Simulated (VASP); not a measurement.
# AgPt3 (Pm-3m) in VASP: single point with LDA

Aim: the single point of AgPt3 with LDA.

Everything below comes from runs of VASP 6.6.1. Logs are shortened: lines on timing, memory, paths and dates and some standing lists are left out, and cuts for length are marked.

### Step 1. The cell of the first run

It takes space group Pm-3m (No. 221, cubic). Conventional cell: a = 3.900 Å, b = 3.900 Å, c = 3.900 Å, α = 90.00°, β = 90.00°, γ = 90.00°. Ag (site symmetry m-3m) has 12 Pt at 2.76 Å within 3.6 Å. Pt (site symmetry 4/mmm) has 4 Ag at 2.76 Å and 8 Pt at 2.76 Å within 3.6 Å.

### Step 2. Single point, LDA

Contents of INCAR:

```
SYSTEM = AgPt3
PREC = Accurate
ENCUT = 500
EDIFF = 1E-6
ISMEAR = -1
SIGMA = 0.1
LREAL = .FALSE.
LASPH = .TRUE.
NELM = 120
ALGO = Normal
ISIF = 2
LWAVE = .FALSE.
LCHARG = .FALSE.
GGA = CA
NBANDS = 28
GGA_COMPAT = .FALSE.
```

Contents of KPOINTS:

```
regular mesh
0
G
  6 6 6
  0 0 0
```

Contents of POSCAR:

```
AgPt3
1.0
    3.9000000000      0.0000000000      0.0000000000
    0.0000000000      3.9000000000      0.0000000000
    0.0000000000      0.0000000000      3.9000000000
Ag Pt
1 3
Direct
    0.0000000000      0.0000000000      0.0000000000
    0.0000000000      0.5000000000      0.5000000000
    0.5000000000      0.0000000000      0.5000000000
    0.5000000000      0.5000000000      0.0000000000
```

Potentials or basis: VASP PAW LDA potentials, release 64 (Ag, Pt).

Launch:

```sh
cat potpaw_LDA.64/Ag/POTCAR potpaw_LDA.64/Pt/POTCAR > POTCAR
mpirun -np 1 vasp_std > vasp.out
```

OUTCAR:

```text
SYSTEM = AgPt3
   PREC = Accurate
   ENCUT = 500
   EDIFF = 1E-6
   ISMEAR = -1
   LREAL = .FALSE.
   LASPH = .TRUE.
   NELM = 120
   ISIF = 2
   GGA = CA

 ion  position               nearest neighbor table
   1  0.000  0.000  0.000-   2 2.76   3 2.76   4 2.76   2 2.76   3 2.76   2 2.76   4 2.76   2 2.76
                             3 2.76   4 2.76   3 2.76   4 2.76
   2  0.000  0.500  0.500-   1 2.76   3 2.76   4 2.76   1 2.76   4 2.76   1 2.76   3 2.76   1 2.76
                             3 2.76   4 2.76   4 2.76   3 2.76
   3  0.500  0.000  0.500-   1 2.76   2 2.76   4 2.76   1 2.76   4 2.76   2 2.76   4 2.76   4 2.76
                             1 2.76   2 2.76   1 2.76   2 2.76
   4  0.500  0.500  0.000-   1 2.76   2 2.76   3 2.76   2 2.76   3 2.76   1 2.76   3 2.76   3 2.76
                             1 2.76   2 2.76   2 2.76   1 2.76

  LATTYP: Found a simple cubic cell.
 ALAT       =     3.9000000000

  Lattice vectors:

 A1 = (   3.9000000000,   0.0000000000,   0.0000000000)
 A2 = (   0.0000000000,   3.9000000000,   0.0000000000)
 A3 = (   0.0000000000,   0.0000000000,   3.9000000000)

Analysis of symmetry for initial positions (statically):
=====================================================================
 Subroutine PRICEL returns:
 Original cell was already a primitive cell.

 Routine SETGRP: Setting up the symmetry group for a
 simple cubic supercell.

 Subroutine GETGRP returns: Found 48 space group operations
 (whereof 48 operations were pure point group operations)
 out of a pool of 48 trial point group operations.

The static configuration has the point symmetry O_h .

Analysis of symmetry for dynamics (positions and initial velocities):
=====================================================================
 Subroutine PRICEL returns:
 Original cell was already a primitive cell.

 Routine SETGRP: Setting up the symmetry group for a
 simple cubic supercell.

 Subroutine GETGRP returns: Found 48 space group operations
 (whereof 48 operations were pure point group operations)
 out of a pool of 48 trial point group operations.

The dynamic configuration has the point symmetry O_h .

 Subroutine INISYM returns: Found 48 space group operations
 (whereof 48 operations are pure point group operations),
 and found     1 'primitive' translations

----------------------------------------------------------------------------------------

                                     Primitive cell

  volume of cell :      59.3190

  direct lattice vectors                    reciprocal lattice vectors
     3.900000000  0.000000000  0.000000000     0.256410256  0.000000000  0.000000000
     0.000000000  3.900000000  0.000000000     0.000000000  0.256410256  0.000000000
     0.000000000  0.000000000  3.900000000     0.000000000  0.000000000  0.256410256

  length of vectors
     3.900000000  3.900000000  3.900000000     0.256410256  0.256410256  0.256410256

  position of ions in fractional coordinates (direct lattice)
     0.000000000  0.000000000  0.000000000
     0.000000000  0.500000000  0.500000000
     0.500000000  0.000000000  0.500000000
     0.500000000  0.500000000  0.000000000

  ion indices of the primitive-cell ions
   primitive index   ion index
                 1           1
                 2           2
                 3           3
                 4           4

----------------------------------------------------------------------------------------

 KPOINTS: regular mesh

Automatic generation of k-mesh.
 Grid dimensions read from file:
 generate k-points for:    6    6    6

 Generating k-lattice:

  Cartesian coordinates                     Fractional coordinates (reciprocal lattice)
     0.042735043  0.000000000  0.000000000     0.166666667  0.000000000  0.000000000
     0.000000000  0.042735043  0.000000000     0.000000000  0.166666667  0.000000000
     0.000000000  0.000000000  0.042735043     0.000000000  0.000000000  0.166666667

  Length of vectors
     0.042735043  0.042735043  0.042735043

  Shift w.r.t. Gamma in fractional coordinates (k-lattice)
     0.000000000  0.000000000  0.000000000

 Subroutine IBZKPT returns following result:
 ===========================================

 Found     20 irreducible k-points:

 Following reciprocal coordinates:
            Coordinates               Weight
  0.000000  0.000000  0.000000      1.000000
  0.166667  0.000000  0.000000      6.000000
  0.333333  0.000000  0.000000      6.000000
  0.500000  0.000000  0.000000      3.000000
  0.166667  0.166667  0.000000     12.000000
  0.333333  0.166667  0.000000     24.000000
[... 12 lines left out ...]
  0.500000  0.500000  0.333333      6.000000
  0.500000  0.500000  0.500000      1.000000
   k-points           NKPTS =     20   k-points in BZ     NKDIM =     20   number of bands    NBANDS=     28
   number of dos      NEDOS =    301   number of ions     NIONS =      4
   total plane-waves  NPLWV =  21952
   dimension x,y,z NGX =    28 NGY =   28 NGZ =   28
   dimension x,y,z NGXF=    56 NGYF=   56 NGZF=   56
   ions per type =               1   3
   NGX,Y,Z   is equivalent  to a cutoff of  11.94, 11.94, 11.94 a.u.
   NGXF,Y,Z  is equivalent  to a cutoff of  23.87, 23.87, 23.87 a.u.
 SYSTEM =  AgPt3
   PREC   = accura    normal or accurate (medium, high low for compatibility)
   ISTART =      0    job   : 0-new  1-cont  2-samecut
   ICHARG =      2    charge: 1-file 2-atom 10-const
   ISPIN  =      1    spin polarized calculation?
   LNONCOLLINEAR =      F non collinear calculations
   LSORBIT =      F    spin-orbit coupling
   LASPH  =      T    aspherical Exc in radial PAW
   ENCUT  =  500.0 eV  36.75 Ry    6.06 a.u.   7.11  7.11  7.11*2*pi/ulx,y,z
   NELM   =    120;   NELMIN=  2; NELMDL= -5     # of ELM steps
   EDIFF  = 0.1E-05   stopping-criterion for ELM
   LREAL  =      F    real-space projection
   EDIFFG = 0.1E-04   stopping-criterion for IOM
   NSW    =      0    number of steps for IOM
   IBRION =     -1    ionic relax: 0-MD 1-quasi-New 2-CG
   NFREE  =      0    steps in history (QN), initial steepest desc. (CG)
   ISIF   =      2    stress and relaxation
   ISYM   =      2    0-nonsym 1-usesym 2-fastsym
   POTIM  = 0.5000    time-step for ionic-motion
   TEBEG  =    0.0;   TEEND  =   0.0 temperature during run
   PSTRESS=    0.0 pullay stress
   NELECT =      41.0000    total number of electrons
   NUPDOWN=      -1.0000    fix difference up-down
   EMIN   =  10.00;   EMAX   =-10.00  energy-range for DOS
   EFERMI =   0.00;   METHOD = LEGACY
   ISMEAR =    -1;   SIGMA  =   0.10  broadening in eV -4-tet -1-fermi 0-gaus
   EFERMI_NEDOS =   21; number of points for ismear=-14 and -15
   IALGO  =     38    algorithm
   IMIX   =      4    mixing-type and parameters
     AMIX     =   0.40;   BMIX     =  1.00
     AMIX_MAG =   1.60;   BMIX_MAG =  1.00
  volume/ion in A,a.u.               =      14.83       100.08
  Fermi-wavevector in a.u.,A,eV,Ry     =   1.447454  2.735292 28.505890  2.095124
  Thomas-Fermi vector in A             =   2.565407
   LORBIT       =      0    0 simple, 1 ext, 2 COOP (PROOUT), +10 PAW based schemes
   GGA     = CA    functional components
   LHFCALC =     F    Hartree Fock is set to
   AEXX    =    0.0000 exact exchange contribution
   IVDW    =     0    specifies the selected vdW correction
   LEPSILON=     F    determine dielectric tensor
   LRPA    =     F    only Hartree local field effects (RPA)
 non-spin polarized calculation
  energy-cutoff  :      500.00
  volume of cell :       59.32
 maximum number of plane-waves:      1532
   NGX = 15   NGY = 15   NGZ = 15

 number of electron      41.0000021 magnetization

 Free energy of the ion-electron system (eV)
  ---------------------------------------------------
  ext. energy  EPLUGINS =         0.00000000
  ---------------------------------------------------
  free energy    TOTEN  =       -26.21719494 eV

  energy without entropy =      -26.08785764  energy(sigma->0) =      -26.15252629

 E-fermi :  10.9473     XC(G=0): -13.6944

 val. band max:       10.9266953585   @ k =   0.5000   0.3333   0.0000
 cond. band min:      11.0640061232   @ k =   0.5000   0.3333   0.3333
 fundamental gap:      0.1373107647
 Fermi energy:        10.9472550425

 k-point     1 :       0.0000    0.0000    0.0000
  band No.  band energies     occupation
      1       1.0670      2.00000
      2       3.8058      2.00000
      3       3.8058      2.00000
      4       3.9855      2.00000
      5       4.2265      2.00000
      6       4.2265      2.00000
[... 20 lines left out ...]
     27      21.0763      0.00000
     28      22.2389      0.00000

 k-point     2 :       0.1667    0.0000    0.0000
  band No.  band energies     occupation
      1       1.4302      2.00000
      2       3.9653      2.00000
      3       4.0454      2.00000
      4       4.2245      2.00000
      5       4.3661      2.00000
      6       4.4425      2.00000
[... 20 lines left out ...]
     27      22.1167      0.00000
     28      22.1167      0.00000

 k-point     3 :       0.3333    0.0000    0.0000
  band No.  band energies     occupation
      1       2.4341      2.00000
      2       4.2179      2.00000
      3       4.6178      2.00000
      4       4.7571      2.00000
      5       4.8529      2.00000
      6       5.0702      2.00000
[... 20 lines left out ...]
     27      20.9791      0.00000
     28      20.9791      0.00000

 k-point     4 :       0.5000    0.0000    0.0000
  band No.  band energies     occupation
      1       3.4767      2.00000
      2       3.9661      2.00000
      3       4.9789      2.00000
      4       5.1827      2.00000
      5       5.3111      2.00000
      6       5.5832      2.00000
[... 20 lines left out ...]
     27      19.3582      0.00000
     28      19.3582      0.00000

 k-point     5 :       0.1667    0.1667    0.0000
  band No.  band energies     occupation
      1       1.7752      2.00000
      2       4.1877      2.00000
      3       4.1908      2.00000
      4       4.4050      2.00000
      5       4.5566      2.00000
      6       4.5838      2.00000
[... 20 lines left out ...]
     27      21.3112      0.00000
     28      21.6523      0.00000

 k-point     6 :       0.3333    0.1667    0.0000
  band No.  band energies     occupation
      1       2.7293      2.00000
      2       4.4748      2.00000
      3       4.7024      2.00000
      4       4.9196      2.00000
      5       4.9705      2.00000
      6       5.1648      2.00000
[... 339 lines left out ...]
      5       6.0141      2.00000
      6       6.0141      2.00000
[... 20 lines left out ...]
     27      18.1845      0.00000
     28      21.3564      0.00000

 k-point    18 :       0.5000    0.3333    0.3333
  band No.  band energies     occupation
      1       3.7652      2.00000
      2       3.9210      2.00000
      3       4.1465      2.00000
      4       4.6024      2.00000
      5       6.0123      2.00000
      6       6.2997      2.00000
[... 20 lines left out ...]
     27      19.0677      0.00000
     28      19.7378      0.00000

 k-point    19 :       0.5000    0.5000    0.3333
  band No.  band energies     occupation
      1       3.7829      2.00000
      2       3.7870      2.00000
      3       3.7870      2.00000
      4       4.3685      2.00000
      5       6.1308      2.00000
      6       6.3414      2.00000
[... 20 lines left out ...]
     27      17.3874      0.00000
     28      18.6583      0.00000

 k-point    20 :       0.5000    0.5000    0.5000
  band No.  band energies     occupation
      1       3.5715      2.00000
      2       3.5715      2.00000
      3       3.5715      2.00000
      4       4.1426      2.00000
      5       6.2269      2.00000
      6       6.2269      2.00000
[... 20 lines left out ...]
     27      16.4649      0.00000
     28      18.1123      0.00000

------------------------ aborting loop because EDIFF is reached ----------------------------------------

  FORCE on cell =-STRESS in cart. coord.  units (eV):
  Direction    XX          YY          ZZ          XY          YZ          ZX
  --------------------------------------------------------------------------------------
  -------------------------------------------------------------------------------------
  Total        1.1980795      1.1980795      1.1980795      0.0000000     -0.0000000      0.0000000
  in kB       32.3595447     32.3595447     32.3595447      0.0000000     -0.0000000      0.0000000
  external PRESSURE =      32.3595447 kB  Pullay stress =       0.0000000 kB

 VOLUME and BASIS-vectors are now :
 -----------------------------------------------------------------------------
  energy-cutoff  :      500.00
  volume of cell :       59.32
      direct lattice vectors                 reciprocal lattice vectors
     3.900000000  0.000000000  0.000000000     0.256410256  0.000000000  0.000000000
     0.000000000  3.900000000  0.000000000     0.000000000  0.256410256  0.000000000
     0.000000000  0.000000000  3.900000000     0.000000000  0.000000000  0.256410256

 POSITION                                       TOTAL-FORCE (eV/Angst)
 -----------------------------------------------------------------------------------
      0.00000      0.00000      0.00000         0.000000      0.000000      0.000000
      0.00000      1.95000      1.95000         0.000000      0.000000      0.000000
      1.95000      0.00000      1.95000         0.000000      0.000000      0.000000
      1.95000      1.95000      0.00000         0.000000      0.000000      0.000000
 -----------------------------------------------------------------------------------
    total drift:                                0.000000      0.000000      0.000000

  FREE ENERGIE OF THE ION-ELECTRON SYSTEM (eV)
  ---------------------------------------------------
  free  energy   TOTEN  =       -26.2171949356 eV

  energy  without entropy=      -26.0878576374  energy(sigma->0) =      -26.15252629
```

Run time: 25 s. Hardware: 1 thread of Intel Xeon 8481C, shared host; peak memory 0.15 GiB.

What came out:

| Item | Value |
| --- | --- |
| Free energy | -26.2172 eV |
| Pressure | 3.2 GPa |
| Band gap on the k mesh | zero (an odd number of electrons rules out a gap without spin polarisation) |

Levels at points of the mesh, in eV from the Fermi level:
```csv
k point,band 16,band 17,band 18,band 19,band 20,band 21,band 22,band 23,band 24,band 25
"(0.00, 0.00, 0.00)",-0.49,-0.49,0.26,0.70,0.70,0.70,1.86,1.86,1.86,8.67
"(0.50, 0.00, 0.00)",-1.96,-1.96,-1.94,-1.81,-0.73,-0.65,0.70,7.51,7.65,7.85
"(0.50, 0.50, 0.00)",-2.42,-2.42,-2.41,-1.62,-1.44,0.43,1.53,2.10,2.10,10.82
"(0.50, 0.50, 0.50)",-0.63,-0.63,-0.42,-0.42,-0.42,-0.38,0.26,0.26,0.26,5.52
```

Caveat: the cell stands under pressure; spin-orbit coupling is left out, which moves the levels of the heavy elements.

The gap in the log of VASP goes by the Fermi energy; the results here count the filled bands.